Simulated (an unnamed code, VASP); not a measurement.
## Cross-check of Ba4Ta2O9 (P2_1/c) between VASP and the unnamed code

One calculation is typed for both programs; each brings its own data sets. How far apart do they land? The structure shown is the start of the unnamed-code relaxation below; VASP solves that cell, so the two are compared at the walk's first step.

Calculated with the unnamed code; plane waves, with VASP 6.6.1 beside it; PBEsol.

## 1. The starting structure

The cell holds 60 atoms: 16 Ba, 8 Ta and 36 O. Its edges and angles: a = 6.184 Å, b = 16.640 Å, c = 12.360 Å, α = 90.0°, β = 120.0°, γ = 90.0°.

## 2. The unnamed code: relaxation, PBEsol

The unnamed code runs on its default PAW (the set named soft_2) files.

The two programs are compared at the cell with which this relaxation starts, whose forces are those of its first step.

input.yaml

```yaml
crystal:
  lattice:
    - [6.1841874, 0.0, 0.0]
    - [0.0, 16.639618, 0.0]
    - [-6.1848262, 0.0, 10.7015172]
  atoms:
    - { symbol: Ba, position: [0.998177, 0.747725, 0.500721] }
    - { symbol: Ba, position: [0.001823, 0.247725, 0.999279] }
    - { symbol: Ba, position: [0.001823, 0.252275, 0.499279] }
    - { symbol: Ba, position: [0.998177, 0.752275, 0.000721] }
    - { symbol: Ba, position: [0.675838, 0.633896, 0.171618] }
    - { symbol: Ba, position: [0.324162, 0.133896, 0.328382] }
    - { symbol: Ba, position: [0.324162, 0.366104, 0.828382] }
    - { symbol: Ba, position: [0.675838, 0.866104, 0.671618] }
    - { symbol: Ba, position: [0.64684, 0.634798, 0.659238] }
    - { symbol: Ba, position: [0.35316, 0.134798, 0.840762] }
    - { symbol: Ba, position: [0.35316, 0.365202, 0.340762] }
    - { symbol: Ba, position: [0.64684, 0.865202, 0.159238] }
    - { symbol: Ba, position: [0.0, 0.5, 0.5] }
    - { symbol: Ba, position: [0.0, 0.0, 0.0] }
    - { symbol: Ba, position: [0.0, 0.5, 0.0] }
    - { symbol: Ba, position: [0.0, 0.0, 0.5] }
    - { symbol: Ta, position: [0.678867, 0.346613, 0.164384] }
    - { symbol: Ta, position: [0.321133, 0.846613, 0.335616] }
    - { symbol: Ta, position: [0.321133, 0.653387, 0.835616] }
    - { symbol: Ta, position: [0.678867, 0.153387, 0.664384] }
    - { symbol: Ta, position: [0.66613, 0.335371, 0.66977] }
    - { symbol: Ta, position: [0.33387, 0.835371, 0.83023] }
    - { symbol: Ta, position: [0.33387, 0.664629, 0.33023] }
    - { symbol: Ta, position: [0.66613, 0.164629, 0.16977] }
    - { symbol: O, position: [0.414429, 0.756005, 0.475506] }
    - { symbol: O, position: [0.585571, 0.256005, 0.024494] }
    - { symbol: O, position: [0.585571, 0.243995, 0.524494] }
    - { symbol: O, position: [0.414429, 0.743995, 0.975506] }
    - { symbol: O, position: [0.472303, 0.242562, 0.707349] }
    - { symbol: O, position: [0.527697, 0.742562, 0.792651] }
    - { symbol: O, position: [0.527697, 0.757438, 0.292651] }
    - { symbol: O, position: [0.472303, 0.257438, 0.207349] }
    - { symbol: O, position: [0.041446, 0.749012, 0.733382] }
    - { symbol: O, position: [0.958554, 0.249012, 0.766618] }
    - { symbol: O, position: [0.958554, 0.250988, 0.266618] }
    - { symbol: O, position: [0.041446, 0.750988, 0.233382] }
    - { symbol: O, position: [0.246808, 0.603958, 0.680853] }
    - { symbol: O, position: [0.753192, 0.103958, 0.819147] }
    - { symbol: O, position: [0.753192, 0.396042, 0.319147] }
    - { symbol: O, position: [0.246808, 0.896042, 0.180853] }
    - { symbol: O, position: [0.248844, 0.613795, 0.175439] }
    - { symbol: O, position: [0.751156, 0.113795, 0.324561] }
    - { symbol: O, position: [0.751156, 0.386205, 0.824561] }
    - { symbol: O, position: [0.248844, 0.886205, 0.675439] }
    - { symbol: O, position: [0.929089, 0.106993, 0.636945] }
    - { symbol: O, position: [0.070911, 0.606993, 0.863055] }
    - { symbol: O, position: [0.070911, 0.893007, 0.363055] }
    - { symbol: O, position: [0.929089, 0.393007, 0.136945] }
    - { symbol: O, position: [0.874449, 0.109553, 0.119906] }
    - { symbol: O, position: [0.125551, 0.609553, 0.380094] }
    - { symbol: O, position: [0.125551, 0.890447, 0.880094] }
    - { symbol: O, position: [0.874449, 0.390447, 0.619906] }
    - { symbol: O, position: [0.647838, 0.61426, 0.441212] }
    - { symbol: O, position: [0.352162, 0.11426, 0.058788] }
    - { symbol: O, position: [0.352162, 0.38574, 0.558788] }
    - { symbol: O, position: [0.647838, 0.88574, 0.941212] }
    - { symbol: O, position: [0.608913, 0.594674, 0.950446] }
    - { symbol: O, position: [0.391087, 0.094674, 0.549554] }
    - { symbol: O, position: [0.391087, 0.405326, 0.049554] }
    - { symbol: O, position: [0.608913, 0.905326, 0.450446] }
basis:
  ecutwfc: 420
  xc_grid: 2
hamiltonian:
  xc: pbesol
kpoints:
  mp_grid: { grid: [5, 2, 3] }
scf:
  occupations: { method: fermi_dirac, width: 0.01 }
  max_iter: 150
output:
  forces: true
  stress: true
relax:
  f_tol: 0.01
  max_steps: 60
  cell: {}
checkpoint:
  write: "../pbesol.run"
  compress: false
  write_wavefunctions: false
  write_every: 100000
```

Run with:

```sh
> dft run input.yaml --threads 4 --pin off --max-ram 14131MiB --backend cpu --events-out ev --progress --plain --runs-dir out
```

Numbers of over 12 decimals in the logs are rounded to 6 here.

Log:

```text
Engine: dft, x86_64-unknown-linux-gnu
Pseudopotentials: kind: paw
Pseudopotential: Ba, paw, valence charge 10, recommended cutoff 420 eV (normal), Ba.paw
Pseudopotential: Ta, paw, valence charge 13, recommended cutoff 420 eV (normal), Ta.paw
Pseudopotential: O, paw, valence charge 6, recommended cutoff 420 eV (normal), O.paw
Functional definition: PBEsol
  exchange = pbesol_x
  correlation = pbesol_c
Crystal: 60 atoms, lattice volume = 1101.213 Å³
Basis set: ecut = 420 eV, 21549 PW (Γ), exchange–correlation on 90×240×180 points (8 copies of the dense FFT grid, shifted against one another)
Bands: 300, of which v1, the nominal top of the filled ones, is band 240 counted from 1 (239 counted from 0)
Symmetry: 4 space group operations
Space group: P21/c (ITA 14), of the structure as read, at distance tolerance 1.0e-4 Å
k-points: 16 of 30
Non-local potential: Ba, projectors of the file, l = 0: 3, l = 1: 2, l = 2: 2, l = 3: 2
Non-local potential: Ta, projectors of the file, l = 0: 3, l = 1: 2, l = 2: 2, l = 3: 1
Non-local potential: O, projectors of the file, l = 0: 2, l = 1: 2, l = 2: 1
PAW form: soft (Blöchl's): semilocal exchange-correlation on the pseudo side does not see the compensation charge
PAW frozen core: Ba, regenerated for the run's functional, and the local potential with it (the file was generated under x = pbe(κ = 0.804, μ = 0.219515), c = pbe(β = 0.066725))
PAW frozen core: Ta, regenerated for the run's functional, and the local potential with it (the file was generated under x = pbe(κ = 0.804, μ = 0.219515), c = pbe(β = 0.066725))
PAW frozen core: O, regenerated for the run's functional, and the local potential with it (the file was generated under x = pbe(κ = 0.804, μ = 0.219515), c = pbe(β = 0.066725))
PAW one-centre angular grid: Ba, 194 points (default); XC on 64 Gauss nodes
PAW one-centre angular grid: Ta, 590 points (default); XC on 64 Gauss nodes
PAW one-centre angular grid: O, 110 points (default); XC on 64 Gauss nodes
Initial density: superposition of atomic densities (neutral atoms: chi_scale 0, normalization atom), corrected by the library's trained network
Initial wavefunctions: pseudopotential atomic-orbital guess
Functional: x = pbesol(κ = 0.804, μ = 0.123457), c = pbesol(β = 0.046)
SCF iter   1: F=—  HF=-192533.634778 eV  |F-HF|=—  |Δ(HF+E_count)|=         —  Δρ=1.41e-2  dr2=2.02e0  ethr=1.77e-3  ⟨swp⟩=6.5  Hψ=21484  notcnv=0  defer=428
preconditioner: auto → Resta (q_TF=auto, 2.376 Å⁻¹)  ε∞=4.4  [insulator: Δε(μ)=3.751 eV  Ē_g=11.922 eV  σ=0.010 eV  W_gap=1.00  n_scr=248 (ndim 8)  ℏωp=21.9 eV  f_vac=0.084  D(μ)=0.00/eV (n_scr^D=0)  ε∞_Penn≈4.4]
SCF iter   2: F=—  HF=-192533.237999 eV  |F-HF|=—  |Δ(HF+E_count)|=   3.97e-1  Δρ=4.99e-3  dr2=2.27e-1  ethr=4.21e-4  ⟨swp⟩=2.4  Hψ=8648  notcnv=0  defer=840
SCF iter   3: F=—  HF=-192533.192897 eV  |F-HF|=—  |Δ(HF+E_count)|=   4.51e-2  Δρ=1.08e-3  dr2=1.37e-2  ethr=4.73e-5  ⟨swp⟩=2.4  Hψ=6715  notcnv=0  defer=840
SCF iter   4: F=—  HF=-192533.195749 eV  |F-HF|=—  |Δ(HF+E_count)|=   2.85e-3  Δρ=7.15e-4  dr2=5.56e-3  ethr=2.86e-6  ⟨swp⟩=2.3  Hψ=7922  notcnv=0  defer=840
SCF iter   5: F=—  HF=-192533.194960 eV  |F-HF|=—  |Δ(HF+E_count)|=   7.89e-4  Δρ=1.51e-4  dr2=3.38e-4  ethr=1.16e-6  ⟨swp⟩=2.0  Hψ=6757  notcnv=0  defer=840
SCF iter   6: F=—  HF=-192533.195073 eV  |F-HF|=—  |Δ(HF+E_count)|=   1.13e-4  Δρ=6.55e-5  dr2=8.06e-5  ethr=7.05e-8  ⟨swp⟩=2.0  Hψ=7800  notcnv=0  defer=840
SCF iter   7: F=—  HF=-192533.195138 eV  |F-HF|=—  |Δ(HF+E_count)|=   6.57e-5  Δρ=2.53e-5  dr2=9.75e-6  ethr=1.68e-8  ⟨swp⟩=2.0  Hψ=6251  notcnv=0  defer=840
SCF iter   8: F=—  HF=-192533.195144 eV  |F-HF|=—  |Δ(HF+E_count)|=   5.62e-6  Δρ=3.22e-5  dr2=1.08e-5  ethr=2.03e-9  ⟨swp⟩=2.0  Hψ=7794  notcnv=0  defer=840
SCF iter   9: F=—  HF=-192533.195142 eV  |F-HF|=—  |Δ(HF+E_count)|=   1.65e-6  Δρ=4.19e-6  dr2=3.46e-7  ethr=2.03e-9  ⟨swp⟩=2.0  Hψ=6916  notcnv=0  defer=840
SCF iter  10: F=-192533.195143 eV  HF=-192533.195143 eV  |F-HF|=3.01e-8  |Δ(HF+E_count)|=   5.62e-7  Δρ=1.32e-6  dr2=3.20e-8  ethr=2.08e-11  ⟨swp⟩=4.4  Hψ=16383  notcnv=0
SCF 1 converged in 10 iterations: F = -192533.195143 eV  dr2 = 3.20e-8
  greatest PAW one-centre occupation: 1.000 electrons in one spin orbital (limit 2), on the Ta atom at site 19 (counted from 0), in its partial waves of l = 0
relax step   1: F+E_penalty+E_count = -192533.19514290 eV  Δ(F+E_penalty+E_count) = +0.000e0 eV  max|allowed force component| = 2.594e-1 eV/Å  Δτ_max = 0.0000 Å  P = -5.246 GPa  Ω = 1101.213 Å³  (10 SCF iters, dr2 threshold 1.00e-7 eV, accepted)
Crystal: 60 atoms, lattice volume = 966.652 Å³
Basis set: ecut = 420 eV, 18869 PW (Γ), exchange–correlation on 90×240×180 points (8 copies of the dense FFT grid, shifted against one another)
Initial density: handed on by an earlier stage of this run
[...]
--- Forces (eV/Å), atoms counted from 1 ---
  atom   1  Ba    -0.00026924    -0.00049872     0.00050642
  atom   2  Ba     0.00026924    -0.00049872    -0.00050642
  atom   3  Ba     0.00026924     0.00049872    -0.00050642
  atom   4  Ba    -0.00026924     0.00049872     0.00050642
  atom   5  Ba    -0.00000752    -0.00226871     0.00053534
  atom   6  Ba     0.00000752    -0.00226871    -0.00053534
  atom   7  Ba     0.00000752     0.00226871    -0.00053534
  atom   8  Ba    -0.00000752     0.00226871     0.00053534
  atom   9  Ba    -0.00022611    -0.00231321    -0.00035536
  atom  10  Ba     0.00022611    -0.00231321     0.00035536
  atom  11  Ba     0.00022611     0.00231321     0.00035536
  atom  12  Ba    -0.00022611     0.00231321    -0.00035536
  atom  13  Ba     0.00000000     0.00000000     0.00000000
  atom  14  Ba     0.00000000     0.00000000     0.00000000
  atom  15  Ba     0.00000000     0.00000000     0.00000000
  atom  16  Ba     0.00000000     0.00000000     0.00000000
  atom  17  Ta    -0.00079883     0.00424245     0.00146261
  atom  18  Ta     0.00079883     0.00424245    -0.00146261
  atom  19  Ta     0.00079883    -0.00424245    -0.00146261
  atom  20  Ta    -0.00079883    -0.00424245     0.00146261
  atom  21  Ta    -0.00085957     0.00467258     0.00031816
  atom  22  Ta     0.00085957     0.00467258    -0.00031816
  atom  23  Ta     0.00085957    -0.00467258    -0.00031816
  atom  24  Ta    -0.00085957    -0.00467258     0.00031816
[...]
atom  53  O     -0.00003410    -0.00211208    -0.00123374
  atom  54  O      0.00003410    -0.00211208     0.00123374
  atom  55  O      0.00003410     0.00211208     0.00123374
  atom  56  O     -0.00003410     0.00211208    -0.00123374
  atom  57  O     -0.00004907    -0.00211044    -0.00135284
  atom  58  O      0.00004907    -0.00211044     0.00135284
  atom  59  O      0.00004907     0.00211044     0.00135284
  atom  60  O     -0.00004907     0.00211044    -0.00135284
  max |Σ_I F_I| component: 2.60e-18 eV/Å
--- Stress (GPa, compression-positive) ---
        0.018917       0.000000       0.000602
        0.000000       0.036547      -0.000000
        0.000602      -0.000000       0.018421
  P = ⅓ Tr σ = 0.0246 GPa (0.246 kbar)
--- Relaxed structure (10 steps of the walk, 9 accepted, 2 SCFs on fresh bases) ---
  F+E_penalty+E_count = -192534.32120113 eV   max|allowed force component| = 4.673e-3 eV/Å   (the final SCF, on the basis selected at the relaxed cell)
  cell:  # Å, volume = 1041.6687 Å³
    - [6.046675, 0, 0.000115208]
    - [0, 16.449218, -7.89245084747352e-17]
    - [-6.047100, -5.078468110818775e-17, 10.472803]
  atoms:
    - { symbol: Ba, position: [1.000016, 0.750005, 0.499997] }
    - { symbol: Ba, position: [-1.5729436617206716e-5, 0.250005, 1.000003] }
    - { symbol: Ba, position: [-1.5729436616540582e-5, 0.249995, 0.500003] }
    - { symbol: Ba, position: [1.000016, 0.749995, -2.9190486294018464e-6] }
    - { symbol: Ba, position: [0.666646, 0.635064, 0.166651] }
    - { symbol: Ba, position: [0.333354, 0.135064, 0.333349] }
    - { symbol: Ba, position: [0.333354, 0.364936, 0.833349] }
    - { symbol: Ba, position: [0.666646, 0.864936, 0.666651] }
    - { symbol: Ba, position: [0.666717, 0.635061, 0.666689] }
    - { symbol: Ba, position: [0.333283, 0.135061, 0.833311] }
    - { symbol: Ba, position: [0.333283, 0.364939, 0.333311] }
    - { symbol: Ba, position: [0.666717, 0.864939, 0.166689] }
    - { symbol: Ba, position: [0.0, 0.5, 0.500000] }
    - { symbol: Ba, position: [0, 0, 0] }
    - { symbol: Ba, position: [0, 0.5, 0] }
    - { symbol: Ba, position: [0.0, 0, 0.500000] }
    - { symbol: Ta, position: [0.666633, 0.340497, 0.166665] }
    - { symbol: Ta, position: [0.333367, 0.840497, 0.333335] }
    - { symbol: Ta, position: [0.333367, 0.659503, 0.833335] }
    - { symbol: Ta, position: [0.666633, 0.159503, 0.666665] }
    - { symbol: Ta, position: [0.666661, 0.340518, 0.666656] }
    - { symbol: Ta, position: [0.333339, 0.840518, 0.833344] }
    - { symbol: Ta, position: [0.333339, 0.659482, 0.333344] }
    - { symbol: Ta, position: [0.666661, 0.159482, 0.166656] }
    - { symbol: O, position: [0.425981, 0.749987, 0.477837] }
    - { symbol: O, position: [0.574019, 0.249987, 0.022163] }
    - { symbol: O, position: [0.574019, 0.250013, 0.522163] }
    - { symbol: O, position: [0.425981, 0.750013, 0.977837] }
    - { symbol: O, position: [0.470295, 0.250016, 0.712983] }
    - { symbol: O, position: [0.529705, 0.750016, 0.787017] }
    - { symbol: O, position: [0.529705, 0.749984, 0.287017] }
    - { symbol: O, position: [0.470295, 0.249984, 0.212983] }
    - { symbol: O, position: [0.044367, 0.750003, 0.735150] }
    - { symbol: O, position: [0.955633, 0.250003, 0.764850] }
    - { symbol: O, position: [0.955633, 0.249997, 0.264850] }
    - { symbol: O, position: [0.044367, 0.749997, 0.235150] }
    - { symbol: O, position: [0.249867, 0.608393, 0.676950] }
    - { symbol: O, position: [0.750133, 0.108393, 0.823050] }
    - { symbol: O, position: [0.750133, 0.391607, 0.323050] }
    - { symbol: O, position: [0.249867, 0.891607, 0.176950] }
    - { symbol: O, position: [0.249870, 0.608373, 0.176963] }
    - { symbol: O, position: [0.750130, 0.108373, 0.323037] }
    - { symbol: O, position: [0.750130, 0.391627, 0.823037] }
    - { symbol: O, position: [0.249870, 0.891627, 0.676963] }
    - { symbol: O, position: [0.895849, 0.108380, 0.624896] }
    - { symbol: O, position: [0.104151, 0.608380, 0.875104] }
    - { symbol: O, position: [0.104151, 0.891620, 0.375104] }
    - { symbol: O, position: [0.895849, 0.391620, 0.124896] }
[...]
- { symbol: O, position: [0.646099, 0.608373, 0.447992] }
    - { symbol: O, position: [0.353901, 0.108373, 0.052008] }
    - { symbol: O, position: [0.353901, 0.391627, 0.552008] }
    - { symbol: O, position: [0.646099, 0.891627, 0.947992] }
    - { symbol: O, position: [0.646181, 0.608413, 0.947967] }
    - { symbol: O, position: [0.353819, 0.108413, 0.552033] }
    - { symbol: O, position: [0.353819, 0.391587, 0.052033] }
    - { symbol: O, position: [0.646181, 0.891587, 0.447967] }
```

It took 12 min on 4 threads of Intel Xeon 6975P-C (Granite Rapids), shared host; peak memory 8.6 GiB.

[end of part 1 of 2]

[Lines on the potential files, build, host, timing and source positions are cut from VASP's logs without a mark.]

[Logs are printed without paths, hosts, clocks, repeated set-up lines and the standing remarks that a program may print on its own settings, such as how far it seeks lower states.]

[Hosts, paths, dates, database ids (printed as entryN), source tags and the programs' standing remarks are cut or masked in the printed files.]

[VASP runs that did not converge can be left out without a line of their own.]
